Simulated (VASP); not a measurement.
# AgBr: the band gap up a ladder of functionals, part 4 of 6

Wanted: bands and gap of AgBr from one functional after another. LASPH is on for some levels and off for others; the table marks which. The start is a cell from a database of measured crystal structures.

VASP 6.6.1, plane waves and PAW; the level of theory is named at each step.

So far, least gap on mesh and path (eV): step 2 (bands, level LDA, k 4×4×4) 0.387; step 3 (bands, level PBE, k 4×4×4) 0.664; step 6 (bands, level HSE06, k 4×4×4) 2.03; step 7 (bands, level HSE03, k 4×4×4) 1.80.

The database entry behind the starting cell differs from later determinations by our own check (about 0.6 % short of the room-temperature cell), so it need not match the best structure at ambient conditions.

## Step 8: Dielectric constant for the exchange share

This step: PBE; plane waves and PAW (Ag, Br) (VASP 6.6.1).

The share of exact exchange of the next level is the inverse of the dielectric constant, which this PBE response run supplies.

Input file INCAR:

```
SYSTEM = AgBr
PREC = Accurate
ENCUT = 400
EDIFF = 1E-08
NELM = 100
ISMEAR = 0
SIGMA = 0.01
LREAL = .FALSE.
ALGO = Normal
GGA = PE
NBANDS = 15
LORBIT = 11
LWAVE = .FALSE.
LCHARG = .FALSE.
KPAR = 4
LEPSILON = .TRUE.
```

Input file POSCAR:

```
AgBr
1.0
    0.0000000000      2.8701500000      2.8701500000
    2.8701500000      0.0000000000      2.8701500000
    2.8701500000      2.8701500000      0.0000000000
Ag Br
1 1
Direct
    0.0000000000      0.0000000000      0.0000000000
    0.5000000000      0.5000000000      0.5000000000
```

Input file KPOINTS:

```
Automatic mesh
0
Gamma
8 8 8
0 0 0
```

The projector-augmented-wave data sets are Ag and Br (PBE family, release 64).

Started as:

```
$ mpirun -np 4 vasp_std
```

Numbers of over 12 decimals in the logs are rounded to 6 here.

Log:

```text
[... set-up lines as in an earlier step ...]
 entering main loop
       N       E                     dE             d eps       ncg     rms          rms(c)
DAV:   1     0.753276522045E+02    0.75328E+02   -0.74015E+03   966   0.855E+02
DAV:   2    -0.269423726593E+01   -0.78022E+02   -0.73687E+02  1059   0.193E+02
DAV:   3    -0.508783326235E+01   -0.23936E+01   -0.23895E+01  1052   0.352E+01
DAV:   4    -0.509921288668E+01   -0.11380E-01   -0.11379E-01  1122   0.269E+00
DAV:   5    -0.509932686284E+01   -0.11398E-03   -0.11398E-03  1038   0.260E-01    0.601E+00
DAV:   6    -0.498651270926E+01    0.11281E+00   -0.19115E-01  1017   0.637E+00    0.391E+00
DAV:   7    -0.498251312063E+01    0.39996E-02   -0.65598E-02   940   0.176E+00    0.158E+00
DAV:   8    -0.498251472231E+01   -0.16017E-05   -0.41206E-03  1045   0.686E-01    0.260E-01
DAV:   9    -0.498253289715E+01   -0.18175E-04   -0.54906E-04  1024   0.257E-01    0.332E-02
DAV:  10    -0.498255635745E+01   -0.23460E-04   -0.40387E-05  1087   0.852E-02    0.201E-02
DAV:  11    -0.498256199103E+01   -0.56336E-05   -0.12725E-05   968   0.299E-02    0.661E-03
DAV:  12    -0.498256174166E+01    0.24937E-06   -0.14250E-06  1108   0.113E-02    0.209E-03
DAV:  13    -0.498256165690E+01    0.84761E-07   -0.20351E-07  1045   0.455E-03    0.413E-04
DAV:  14    -0.498256164929E+01    0.76093E-08   -0.33414E-08  1150   0.148E-03
   1 F= -.49825616E+01 E0= -.49825616E+01  d E =-.947488E-74
 Linear response reoptimize wavefunctions to high precision
DAV:   1    -0.498256165399E+01   -0.47025E-08   -0.77426E-09   954   0.871E-04
DAV:   2    -0.498256165408E+01   -0.84356E-10   -0.62290E-10   666   0.174E-04
 Linear response G [H, r] |phi>, progress :
  Direction:   1
       N       E                     dE             d eps       ncg     rms
RMM:   1    -0.827007944389E+02   -0.82701E+02   -0.20276E+01  1928   0.686E+01
RMM:   2    -0.750879006439E+02    0.76129E+01   -0.39768E+00  1407   0.133E+01
RMM:   3    -0.751071833211E+02   -0.19283E-01   -0.22587E-02  1447   0.108E+00
RMM:   4    -0.751080444895E+02   -0.86117E-03    0.20988E-04  1521   0.126E-01
RMM:   5    -0.751081042165E+02   -0.59727E-04    0.91642E-05  1548   0.186E-02
RMM:   6    -0.751081134621E+02   -0.92456E-05    0.10339E-05  1564   0.299E-03
RMM:   7    -0.751081143091E+02   -0.84708E-06   -0.88867E-06  1474   0.546E-04
RMM:   8    -0.751081157025E+02   -0.13933E-05   -0.25968E-05  1206   0.136E-04
RMM:   9    -0.751081146115E+02    0.10910E-05   -0.25269E-05   915   0.831E-05
RMM:  10    -0.751081146096E+02    0.18608E-08   -0.23110E-05   879   0.809E-05
RMM:  11    -0.751081146044E+02    0.52428E-08   -0.13995E-05   823   0.812E-05
RMM:  12    -0.751081145792E+02    0.25210E-07   -0.17021E-05   740   0.807E-05
 Linear response G [H, r] |phi>, progress :
  Direction:   2
       N       E                     dE             d eps       ncg     rms
RMM:   1    -0.826392012084E+02   -0.82639E+02   -0.36856E+01  1873   0.669E+01
RMM:   2    -0.788635582088E+02    0.37756E+01   -0.28784E+00  1392   0.114E+01
RMM:   3    -0.788743526750E+02   -0.10794E-01   -0.20952E-02  1443   0.942E-01
RMM:   4    -0.788745779399E+02   -0.22526E-03   -0.31266E-04  1515   0.110E-01
RMM:   5    -0.788745835020E+02   -0.55621E-05   -0.61600E-06  1554   0.158E-02
RMM:   6    -0.788745836952E+02   -0.19317E-06   -0.84010E-07  1552   0.254E-03
RMM:   7    -0.788745836959E+02   -0.66150E-09   -0.64487E-06  1429   0.456E-04
RMM:   8    -0.788745836860E+02    0.98162E-08    0.34776E-06  1148   0.110E-04
RMM:   9    -0.788745837420E+02   -0.55985E-07    0.32308E-06   898   0.680E-05
RMM:  10    -0.788745837178E+02    0.24188E-07    0.11830E-06   851   0.672E-05
RMM:  11    -0.788745837153E+02    0.25843E-08    0.34435E-07   806   0.670E-05
RMM:  12    -0.788745836872E+02    0.28019E-07    0.13825E-06   720   0.670E-05
 Linear response G [H, r] |phi>, progress :
  Direction:   3
       N       E                     dE             d eps       ncg     rms
RMM:   1    -0.775614364285E+02   -0.77561E+02    0.31595E+01  1795   0.672E+01
RMM:   2    -0.715801808150E+02    0.59813E+01   -0.32071E+00  1404   0.116E+01
RMM:   3    -0.715919910021E+02   -0.11810E-01   -0.28513E-02  1435   0.970E-01
RMM:   4    -0.715922038652E+02   -0.21286E-03   -0.45099E-04  1485   0.110E-01
RMM:   5    -0.715922052234E+02   -0.13582E-05   -0.97609E-06  1511   0.169E-02
RMM:   6    -0.715922054504E+02   -0.22699E-06    0.69892E-07  1504   0.273E-03
RMM:   7    -0.715922054395E+02    0.10852E-07   -0.79302E-06  1284   0.521E-04
RMM:   8    -0.715922054359E+02    0.35690E-08   -0.65397E-06  1092   0.141E-04
RMM:   9    -0.715922054869E+02   -0.50921E-07   -0.29648E-06   863   0.880E-05
RMM:  10    -0.715922054935E+02   -0.66200E-08   -0.10013E-05   780   0.859E-05
RMM:  11    -0.715922054871E+02    0.64065E-08   -0.84775E-06   714   0.851E-05
RMM:  12    -0.715922054914E+02   -0.43601E-08   -0.77525E-06   618   0.858E-05
 Linear response to external field (no local field effect), progress :
  Direction:   1
       N       E                     dE             d eps       ncg     rms          rms(c)
RMM:   1    -0.695994249986E+00   -0.69599E+00   -0.30601E+00  1800   0.339E+00
RMM:   2    -0.736734360927E+00   -0.40740E-01   -0.10813E-02  1412   0.548E-01
RMM:   3    -0.736895047861E+00   -0.16069E-03   -0.17166E-04  1412   0.634E-02
RMM:   4    -0.736897602976E+00   -0.25551E-05   -0.36738E-06  1444   0.884E-03
RMM:   5    -0.736897627566E+00   -0.24590E-07   -0.10188E-07  1371   0.148E-03
RMM:   6    -0.736897629122E+00   -0.15558E-08   -0.19571E-09  1131   0.250E-04
 change of polarisation eV/A/(eV/A) component  1 :     1.474     0.497     0.071
 dielectric tensor                  component  1 :     6.640     1.900     0.272
 Linear response to external field (no local field effect), progress :
  Direction:   2
       N       E                     dE             d eps       ncg     rms          rms(c)
RMM:   1    -0.779889017150E+00   -0.77989E+00   -0.34281E+00  1802   0.352E+00
RMM:   2    -0.824740466205E+00   -0.44851E-01   -0.11824E-02  1410   0.559E-01
RMM:   3    -0.824893302275E+00   -0.15284E-03   -0.18925E-04  1425   0.628E-02
RMM:   4    -0.824896088997E+00   -0.27867E-05   -0.39768E-06  1452   0.831E-03
RMM:   5    -0.824896107439E+00   -0.18442E-07   -0.10448E-07  1389   0.137E-03
RMM:   6    -0.824896109074E+00   -0.16350E-08   -0.64443E-09  1128   0.226E-04
 change of polarisation eV/A/(eV/A) component  2 :     0.497     1.650    -0.023
 dielectric tensor                  component  2 :     1.900     7.313    -0.089
 Linear response to external field (no local field effect), progress :
  Direction:   3
       N       E                     dE             d eps       ncg     rms          rms(c)
RMM:   1    -0.519575892194E+00   -0.51958E+00   -0.20097E+00  1737   0.299E+00
RMM:   2    -0.541287449979E+00   -0.21712E-01   -0.84135E-03  1409   0.476E-01
RMM:   3    -0.541413055945E+00   -0.12561E-03   -0.13923E-04  1408   0.540E-02
RMM:   4    -0.541414748671E+00   -0.16927E-05   -0.33157E-06  1430   0.752E-03
RMM:   5    -0.541414770221E+00   -0.21550E-07   -0.10734E-07  1312   0.132E-03
RMM:   6    -0.541414771003E+00   -0.78259E-09   -0.61892E-09   991   0.234E-04
 change of polarisation eV/A/(eV/A) component  3 :     0.071    -0.023     1.083
 dielectric tensor                  component  3 :     0.272    -0.089     5.144
 Linear response to external field, progress :
  Direction:   1
       N       E                     dE             d eps       ncg     rms          rms(c)
RMM:   1    -0.666012205629E+00   -0.66601E+00   -0.28412E+00  3555   0.329E+00
RMM:   2    -0.700923535961E+00   -0.34911E-01   -0.10263E-02  2860   0.522E-01    0.131E+00
RMM:   3    -0.678812800682E+00    0.22111E-01   -0.23763E-02  2754   0.770E-01    0.696E-01
RMM:   4    -0.694805895301E+00   -0.15993E-01   -0.19450E-02  2797   0.734E-01    0.153E-01
RMM:   5    -0.706352097457E+00   -0.11546E-01   -0.62713E-04  2858   0.177E-01    0.209E-02
RMM:   6    -0.706634653319E+00   -0.28256E-03   -0.17543E-05  2866   0.258E-02    0.918E-03
RMM:   7    -0.707251037417E+00   -0.61638E-03   -0.53520E-06  2877   0.163E-02    0.333E-03
RMM:   8    -0.707341145774E+00   -0.90108E-04   -0.51695E-07  2865   0.489E-03    0.393E-04
RMM:   9    -0.707339836823E+00    0.13090E-05    0.97136E-08  3029   0.829E-04    0.183E-04
RMM:  10    -0.707339578731E+00    0.25809E-06    0.51143E-07  2656   0.345E-04    0.376E-05
RMM:  11    -0.707339476564E+00    0.10217E-06    0.11306E-07  1724   0.518E-05    0.143E-05
RMM:  12    -0.707339490090E+00   -0.13526E-07    0.22586E-09  1764   0.613E-05    0.908E-06
 change of polarisation eV/A/(eV/A) component  1 :     1.333     0.352     0.107
 dielectric tensor                  component  1 :     6.101     1.347     0.411
 Linear response to external field, progress :
  Direction:   2
       N       E                     dE             d eps       ncg     rms          rms(c)
RMM:   1    -0.664722735322E+00   -0.66472E+00   -0.28283E+00  3572   0.331E+00
RMM:   2    -0.700919183754E+00   -0.36196E-01   -0.10396E-02  2858   0.528E-01    0.131E+00
RMM:   3    -0.678807588113E+00    0.22112E-01   -0.23762E-02  2758   0.770E-01    0.696E-01
RMM:   4    -0.694801540791E+00   -0.15994E-01   -0.19450E-02  2803   0.734E-01    0.153E-01
RMM:   5    -0.706352403561E+00   -0.11551E-01   -0.62718E-04  2862   0.177E-01    0.209E-02
RMM:   6    -0.706633378506E+00   -0.28097E-03   -0.17506E-05  2868   0.258E-02    0.914E-03
RMM:   7    -0.707249160067E+00   -0.61578E-03   -0.53658E-06  2881   0.162E-02    0.332E-03
RMM:   8    -0.707338809161E+00   -0.89649E-04   -0.56502E-07  2869   0.488E-03    0.395E-04
RMM:   9    -0.707337813847E+00    0.99531E-06   -0.68760E-08  3038   0.830E-04    0.184E-04
RMM:  10    -0.707337558373E+00    0.25547E-06   -0.23403E-07  2644   0.344E-04    0.373E-05
RMM:  11    -0.707337453532E+00    0.10484E-06   -0.45597E-08  1731   0.516E-05    0.142E-05
RMM:  12    -0.707337458263E+00   -0.47302E-08   -0.12262E-09  1760   0.611E-05    0.910E-06
 change of polarisation eV/A/(eV/A) component  2 :     0.345     1.333    -0.025
 dielectric tensor                  component  2 :     1.321     6.101    -0.098
 Linear response to external field, progress :
  Direction:   3
       N       E                     dE             d eps       ncg     rms          rms(c)
RMM:   1    -0.664724214309E+00   -0.66472E+00   -0.28283E+00  3572   0.331E+00
RMM:   2    -0.700919412424E+00   -0.36195E-01   -0.10390E-02  2859   0.528E-01    0.131E+00
RMM:   3    -0.678805114178E+00    0.22114E-01   -0.23813E-02  2754   0.771E-01    0.696E-01
RMM:   4    -0.694798539892E+00   -0.15993E-01   -0.19465E-02  2798   0.734E-01    0.153E-01
RMM:   5    -0.706355023408E+00   -0.11556E-01   -0.62701E-04  2861   0.177E-01    0.209E-02
RMM:   6    -0.706634316914E+00   -0.27929E-03   -0.17438E-05  2862   0.258E-02    0.913E-03
RMM:   7    -0.707251442223E+00   -0.61713E-03   -0.53686E-06  2882   0.163E-02    0.332E-03
RMM:   8    -0.707341097605E+00   -0.89655E-04   -0.56043E-07  2864   0.488E-03    0.393E-04
RMM:   9    -0.707339911239E+00    0.11864E-05   -0.71933E-08  3032   0.824E-04    0.184E-04
RMM:  10    -0.707339650822E+00    0.26042E-06   -0.30365E-07  2655   0.343E-04    0.372E-05
RMM:  11    -0.707339537789E+00    0.11303E-06   -0.15169E-07  1733   0.515E-05    0.142E-05
RMM:  12    -0.707339545891E+00   -0.81019E-08    0.36363E-09  1748   0.612E-05    0.921E-06
 change of polarisation eV/A/(eV/A) component  3 :     0.097     0.211     1.333
 dielectric tensor                  component  3 :     0.371     0.809     6.101
 Born effective charges drift removed
```

Elapsed: 64 s, on 4 MPI ranks of AMD EPYC 7R43, shared host; peak memory 0.8 GiB; 4.2 min of CPU time.

Parts of OUTCAR (step 8):

```text
   k-points           NKPTS =     29   k-points in BZ     NKDIM =     29   number of bands    NBANDS=     15

   NELECT =      18.0000    total number of electrons

  Total        0.6142350      0.6142350      0.6142350     -0.0000000     -0.0000000      0.0000000
  in kB       20.8114040     20.8114040     20.8114040     -0.0000000     -0.0000000      0.0000000
  external PRESSURE =      20.8114040 kB  Pullay stress =       0.0000000 kB

 MACROSCOPIC STATIC DIELECTRIC TENSOR (including local field effects in DFT)
 ------------------------------------------------------
           6.101098     0.000000    -0.000000
           0.000000     6.101098     0.000000
           0.000000     0.000000     6.101098
 ------------------------------------------------------

 PIEZOELECTRIC TENSOR (including local field effects)  for field in x, y, z        (C/m^2)
          XX          YY          ZZ          XY          YZ          ZX
  --------------------------------------------------------------------------------
  x     0.00000     0.00000     0.00000     0.00000     0.00000     0.00000
  y     0.00000     0.00000     0.00000     0.00000     0.00000     0.00000
  z     0.00000     0.00000     0.00000     0.00000     0.00000     0.00000

 BORN EFFECTIVE CHARGES (including local field effects) (in |e|, cummulative output)
 ---------------------------------------------------------------------------------
 ion    1
    1     1.51319     0.00000     0.00000
    2    -0.00000     1.51319     0.00000
    3     0.00000     0.00000     1.51319
 ion    2
    1    -1.51319    -0.00000     0.00000
    2     0.00000    -1.51319     0.00000
    3     0.00000     0.00000    -1.51319

[... 7 parts as in an earlier step ...]

[... 4 further parts left out ...]
```

Energies printed during the response cycles are not total energies of the cell. At this level the cell is under a pressure of 2.1 GPa, so at these settings it is away from equilibrium.

Numbers from this step:

```
irreducible k-points           : 29
Fermi energy                   : 3.749 eV
pressure                       : 2.081 GPa
valence top at k               : 0.5, 0, 0
gap on the k-mesh              : 0.6703 eV
least direct gap on the k-mesh : 2.606 eV
```

Electronic dielectric tensor with local fields:

```
6.10 0.00 0.00
0.00 6.10 0.00
0.00 0.00 6.10
```

Born effective charge (e), principal values of the symmetric part by kind of site:

| atom | atoms with these values | low | middle | high | mean |
| --- | --- | --- | --- | --- | --- |
| Ag1 | 1 | 1.51 | 1.51 | 1.51 | 1.51 |
| Br2 | 1 | -1.51 | -1.51 | -1.51 | -1.51 |

In full for Br2:

```
-1.51  0.00  0.00
 0.00 -1.51  0.00
 0.00  0.00 -1.51
```

The Born charges sum to zero; the printed set may have that rule imposed, so this is no test. The mean Born charge of Br, -1.51 e, exceeds its nominal -1, the mark of charge that flows along bonds as atoms move.

[end of part 4 of 6]

[Lines on the potential files, build, host, timing and source positions are cut from VASP's logs without a mark.]

[Logs are printed without paths, hosts, clocks, repeated set-up lines and the standing remarks that a program may print on its own settings, such as how far it seeks lower states.]

[Hosts, paths, dates, database ids (printed as entryN), source tags and the programs' standing remarks are cut or masked in the printed files.]

[A measured line is paired with the nearest computed mode of its activity, which favours agreement.]

[In band tables of VASP the shares of atoms and orbitals are scaled to a sum of 1 inside the atoms' spheres.]
